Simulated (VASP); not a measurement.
# Be3N2 (R3m) in VASP: a series of runs, part 2 of 2

VASP 6.6.1. Earlier steps stand in the parts before.

### 5 Single point, PBEsol

This run uses another cell than the first one, of 6.63 Å³/atom.

INCAR reads:

```
PREC = Accurate
ENCUT = 520
EDIFF = 1E-6
ISMEAR = 0
SIGMA = 0.01
LREAL = False
LASPH = True
NELM = 60
ALGO = Normal
ISIF = 2
LWAVE = False
LCHARG = True
GGA = PS
LELF = True
LVHAR = True
NBANDS = 16
```

KPOINTS reads:

```
regular mesh
0
Gamma
  8 8 8
```

POSCAR reads:

```
Be3N2
1.0
    1.4078733014      0.8128362289      4.8253214952
   -1.4078733014      0.8128362289      4.8253214952
    0.0000000000     -1.6256724579      4.8253214952
Be N
3 2
Direct
    0.8590010000      0.8590010000      0.8590010000
    0.3176950000      0.3176950000      0.3176950000
    0.0888070000      0.0888070000      0.0888070000
    0.2041630000      0.2041630000      0.2041630000
    0.7084350000      0.7084350000      0.7084350000
```

Potentials or basis: VASP PAW PBE potentials, release 64 (Be, N).

Command:

```console
> cat potpaw_PBE.64/Be/POTCAR potpaw_PBE.64/N/POTCAR > POTCAR
> mpirun -np 1 vasp_std > vasp.out
```

OUTCAR:

```text
PREC = Accurate
   ENCUT = 520
   EDIFF = 1E-6
   ISMEAR = 0
   LREAL = False
   LASPH = True
   NELM = 60
   ISIF = 2
   GGA = PS

 ion  position               nearest neighbor table
   1  0.859  0.859  0.859-   4 1.63   4 1.63   4 1.63   3 2.21   3 2.21   3 2.21
   2  0.318  0.318  0.318-   4 1.64   5 1.83   5 1.83   5 1.83   3 2.22   3 2.22   3 2.22
   3  0.089  0.089  0.089-   4 1.67   5 1.76   5 1.76   5 1.76   1 2.21   1 2.21   1 2.21   2 2.22
                             2 2.22   2 2.22
   4  0.204  0.204  0.204-   1 1.63   1 1.63   1 1.63   2 1.64   3 1.67
   5  0.708  0.708  0.708-   3 1.76   3 1.76   3 1.76   2 1.83   2 1.83   2 1.83

  LATTYP: Found a trigonal (rhomboedric) cell.
 ALAT       =     5.0918108272
 COS(alpha) =     0.8470981384

  Lattice vectors:

 A1 = (   1.4078733014,   0.8128362289,   4.8253214952)
 A2 = (  -1.4078733014,   0.8128362289,   4.8253214952)
 A3 = (   0.0000000000,  -1.6256724579,   4.8253214952)

Analysis of symmetry for initial positions (statically):
=====================================================================
 Subroutine PRICEL returns:
 Original cell was already a primitive cell.

 Routine SETGRP: Setting up the symmetry group for a
 trigonal (rhombohedral) supercell.

 Subroutine GETGRP returns: Found  6 space group operations
 (whereof  6 operations were pure point group operations)
 out of a pool of 12 trial point group operations.

The static configuration has the point symmetry C_3v.

Analysis of symmetry for dynamics (positions and initial velocities):
=====================================================================
 Subroutine PRICEL returns:
 Original cell was already a primitive cell.

 Routine SETGRP: Setting up the symmetry group for a
 trigonal (rhombohedral) supercell.

 Subroutine GETGRP returns: Found  6 space group operations
 (whereof  6 operations were pure point group operations)
 out of a pool of 12 trial point group operations.

The dynamic configuration has the point symmetry C_3v.

 Subroutine INISYM returns: Found  6 space group operations
 (whereof  6 operations are pure point group operations),
 and found     1 'primitive' translations

----------------------------------------------------------------------------------------

                                     Primitive cell

  volume of cell :      33.1317

  direct lattice vectors                    reciprocal lattice vectors
     1.407873301  0.812836229  4.825321495     0.355145594  0.205043354  0.069080026
    -1.407873301  0.812836229  4.825321495    -0.355145594  0.205043354  0.069080026
     0.000000000 -1.625672458  4.825321495     0.000000000 -0.410086708  0.069080026

  length of vectors
     5.091810827  5.091810827  5.091810923     0.415864425  0.415864425  0.415864351

  position of ions in fractional coordinates (direct lattice)
     0.859001000  0.859001000  0.859001000
     0.317695000  0.317695000  0.317695000
     0.088807000  0.088807000  0.088807000
     0.204163000  0.204163000  0.204163000
     0.708435000  0.708435000  0.708435000

  ion indices of the primitive-cell ions
   primitive index   ion index
                 1           1
                 2           2
                 3           3
                 4           4
                 5           5

----------------------------------------------------------------------------------------

[... 26 lines left out ...]
  0.000000  0.000000  0.000000      1.000000
  0.125000  0.000000  0.000000      6.000000
  0.250000  0.000000  0.000000      6.000000
  0.375000  0.000000  0.000000      6.000000
  0.500000  0.000000  0.000000      3.000000
  0.125000  0.125000  0.000000      6.000000
[... 16 lines left out ...]
  0.250000  0.125000  0.125000      6.000000
  0.375000  0.125000  0.125000      6.000000
 [... further k-points ...]
   k-points           NKPTS =     65   k-points in BZ     NKDIM =     65   number of bands    NBANDS=     16
   number of dos      NEDOS =    301   number of ions     NIONS =      5
   total plane-waves  NPLWV =  64000
   dimension x,y,z NGX =    40 NGY =   40 NGZ =   40
   dimension x,y,z NGXF=    80 NGYF=   80 NGZF=   80
   ions per type =               3   2
   NGX,Y,Z   is equivalent  to a cutoff of  13.06, 13.06, 13.06 a.u.
   NGXF,Y,Z  is equivalent  to a cutoff of  26.12, 26.12, 26.12 a.u.
 SYSTEM =  unknown system
   PREC   = accura    normal or accurate (medium, high low for compatibility)
   ISTART =      0    job   : 0-new  1-cont  2-samecut
   ICHARG =      2    charge: 1-file 2-atom 10-const
   ISPIN  =      1    spin polarized calculation?
   LNONCOLLINEAR =      F non collinear calculations
   LSORBIT =      F    spin-orbit coupling
   LASPH  =      T    aspherical Exc in radial PAW
   ENCUT  =  520.0 eV  38.22 Ry    6.18 a.u.   9.47  9.47  9.47*2*pi/ulx,y,z
   NELM   =     60;   NELMIN=  2; NELMDL= -5     # of ELM steps
   EDIFF  = 0.1E-05   stopping-criterion for ELM
   LREAL  =      F    real-space projection
   EDIFFG = 0.1E-04   stopping-criterion for IOM
   NSW    =      0    number of steps for IOM
   IBRION =     -1    ionic relax: 0-MD 1-quasi-New 2-CG
   NFREE  =      0    steps in history (QN), initial steepest desc. (CG)
   ISIF   =      2    stress and relaxation
   ISYM   =      2    0-nonsym 1-usesym 2-fastsym
   POTIM  = 0.5000    time-step for ionic-motion
   TEBEG  =    0.0;   TEEND  =   0.0 temperature during run
   PSTRESS=    0.0 pullay stress
   NELECT =      16.0000    total number of electrons
   NUPDOWN=      -1.0000    fix difference up-down
   EMIN   =  10.00;   EMAX   =-10.00  energy-range for DOS
   EFERMI =   0.00;   METHOD = LEGACY
   ISMEAR =     0;   SIGMA  =   0.01  broadening in eV -4-tet -1-fermi 0-gaus
   EFERMI_NEDOS =   21; number of points for ismear=-14 and -15
   IALGO  =     38    algorithm
   IMIX   =      4    mixing-type and parameters
     AMIX     =   0.40;   BMIX     =  1.00
     AMIX_MAG =   1.60;   BMIX_MAG =  1.00
  volume/ion in A,a.u.               =       6.63        44.72
  Fermi-wavevector in a.u.,A,eV,Ry     =   1.284399  2.427163 22.445286  1.649682
  Thomas-Fermi vector in A             =   2.416595
   LORBIT       =      0    0 simple, 1 ext, 2 COOP (PROOUT), +10 PAW based schemes
   GGA     = PS    functional components
   LHFCALC =     F    Hartree Fock is set to
   AEXX    =    0.0000 exact exchange contribution
   IVDW    =     0    specifies the selected vdW correction
   LEPSILON=     F    determine dielectric tensor
   LRPA    =     F    only Hartree local field effects (RPA)
 non-spin polarized calculation
 Gauss-broadening in eV      SIGMA  =   0.01
  energy-cutoff  :      520.00
  volume of cell :       33.13
 maximum number of plane-waves:       903
 NGX is ok and might be reduce to    40
   NGX = 19   NGY = 19   NGZ = 19

 number of electron      15.9999998 magnetization

 Free energy of the ion-electron system (eV)
  ---------------------------------------------------
  ext. energy  EPLUGINS =         0.00000000
  ---------------------------------------------------
  free energy    TOTEN  =       -34.69310071 eV

  energy without entropy =      -34.69310071  energy(sigma->0) =      -34.69310071

 E-fermi :   6.2625     XC(G=0): -11.6390

 val. band max:        6.1304189727   @ k =   0.0000   0.0000   0.0000
 cond. band min:       8.7789223490   @ k =   0.5000   0.5000   0.0000
 fundamental gap:      2.6485033763
 Fermi energy:         6.2624738362

 k-point     1 :       0.0000    0.0000    0.0000
  band No.  band energies     occupation
      1     -10.4948      2.00000
      2      -8.2041      2.00000
      3      -1.6839      2.00000
      4       4.9002      2.00000
      5       4.9002      2.00000
      6       5.6593      2.00000
[... 433 lines left out ...]
      3      -0.2231      2.00000
      4       1.6898      2.00000
      5       3.3146      2.00000
      6       3.9338      2.00000
[... 8 lines left out ...]
     15      19.2342      0.00000
     16      19.4330      0.00000

 [... further k-points ...]
[... 5 lines left out ...]
  --------------------------------------------------------------------------------------
  -------------------------------------------------------------------------------------
  Total        1.1129128      1.1129134      0.8952078      0.0000000     -0.0000000      0.0000000
  in kB       53.8180061     53.8180325     43.2902698      0.0000000     -0.0000000      0.0000000
  external PRESSURE =      50.3087694 kB  Pullay stress =       0.0000000 kB

 VOLUME and BASIS-vectors are now :
 -----------------------------------------------------------------------------
  energy-cutoff  :      520.00
  volume of cell :       33.13
      direct lattice vectors                 reciprocal lattice vectors
     1.407873301  0.812836229  4.825321495     0.355145594  0.205043354  0.069080026
    -1.407873301  0.812836229  4.825321495    -0.355145594  0.205043354  0.069080026
     0.000000000 -1.625672458  4.825321495     0.000000000 -0.410086708  0.069080026

 POSITION                                       TOTAL-FORCE (eV/Angst)
 -----------------------------------------------------------------------------------
      0.00000     -0.00000     12.43487         0.000000      0.000000     -0.030332
      0.00000     -0.00000      4.59894         0.000000     -0.000000      0.010028
      0.00000     -0.00000      1.28557         0.000000     -0.000000      0.001267
      0.00000     -0.00000      2.95546         0.000000     -0.000000      0.047833
      0.00000     -0.00000     10.25528         0.000000      0.000000     -0.028795
 -----------------------------------------------------------------------------------
    total drift:                                0.000000     -0.000010      0.000206

  FREE ENERGIE OF THE ION-ELECTRON SYSTEM (eV)
  ---------------------------------------------------
  free  energy   TOTEN  =       -34.6931007066 eV

  energy  without entropy=      -34.6931007066  energy(sigma->0) =      -34.69310071
```

stdout:

```text
POSCAR found type information on POSCAR BeN
 POSCAR found :  2 types and       5 ions
 scaLAPACK will be used
 -----------------------------------------------------------------------------
|                                                                             |
|                                                                             |
|     You enforced a specific xc type in the INCAR file but a different       |
|     I HOPE YOU KNOW WHAT YOU ARE DOING!                                     |
|                                                                             |
 -----------------------------------------------------------------------------

 LDA part: xc-table for (Slater+PW92), standard interpolation
 POSCAR, INCAR and KPOINTS ok, starting setup
 FFT: planning ... GRIDC
 FFT: planning ... GRID_SOFT
 FFT: planning ... GRID
 WAVECAR not read
 entering main loop
```

Run time: 77 s. Hardware: 1 thread of AMD EPYC 7R13 (Zen 3), shared host; peak memory 0.2 GiB.

Results:

* Free energy: -34.6931 eV
* Pressure: 5.0 GPa
* Largest force: 0.048 eV/Å
* Band gap on the k mesh: 2.65 eV (least direct gap 3.75 eV)

Forces in eV/Å, atoms in the order of the input:
```
Be   0.000  0.000 -0.030
Be   0.000  0.000  0.010
Be   0.000  0.000  0.001
N    0.000  0.000  0.048
N    0.000  0.000 -0.029
```

Levels at points of the mesh, in eV from the valence-band top:
```tsv
k point	band 6	band 7	band 8	band 9	band 10	band 11
(0.00, 0.00, 0.00)	-0.47	0.00	0.00	6.21	7.92	8.35
(0.50, 0.00, 0.00)	-3.19	-3.09	-2.16	5.46	6.61	10.44
(0.50, 0.50, 0.00)	-3.59	-1.38	-1.10	2.65	7.67	9.02
(0.50, 0.50, 0.50)	-1.01	-0.35	-0.35	7.14	8.95	9.14
```

Caveat: the cell stands under pressure; the PAW data sets were made with another functional, which shifts forces and pressure a little.

### 6 The runs side by side

| cell | gap on the mesh (eV) | pressure (GPa) | largest force (eV/Å) |
| --- | --- | --- | --- |
| a = 4.958 Å, angles 32.1°, 5 atoms | 2.69 | 26.8 | 0.19 |
| a = 5.003 Å, angles 32.1°, 5 atoms | 2.68 | 18.7 | 0.14 |
| a = 5.048 Å, angles 32.1°, 5 atoms | 2.66 | 11.5 | 0.09 |
| a = 5.092 Å, angles 32.1°, 5 atoms | 2.65 | 5.0 | 0.05 |

Alike in all rows: task single point; level PBEsol; potentials or basis VASP PAW PBE potentials, release 64 (Be, N); no spin polarisation; k mesh 8 × 8 × 8; cutoff (eV) 520; smearing gaussian 0.01 eV.

Caveats: the cell stands under pressure; the PAW data sets were made with another functional, which shifts forces and pressure a little.

Absolute energies hang on the potentials; compare differences alone.
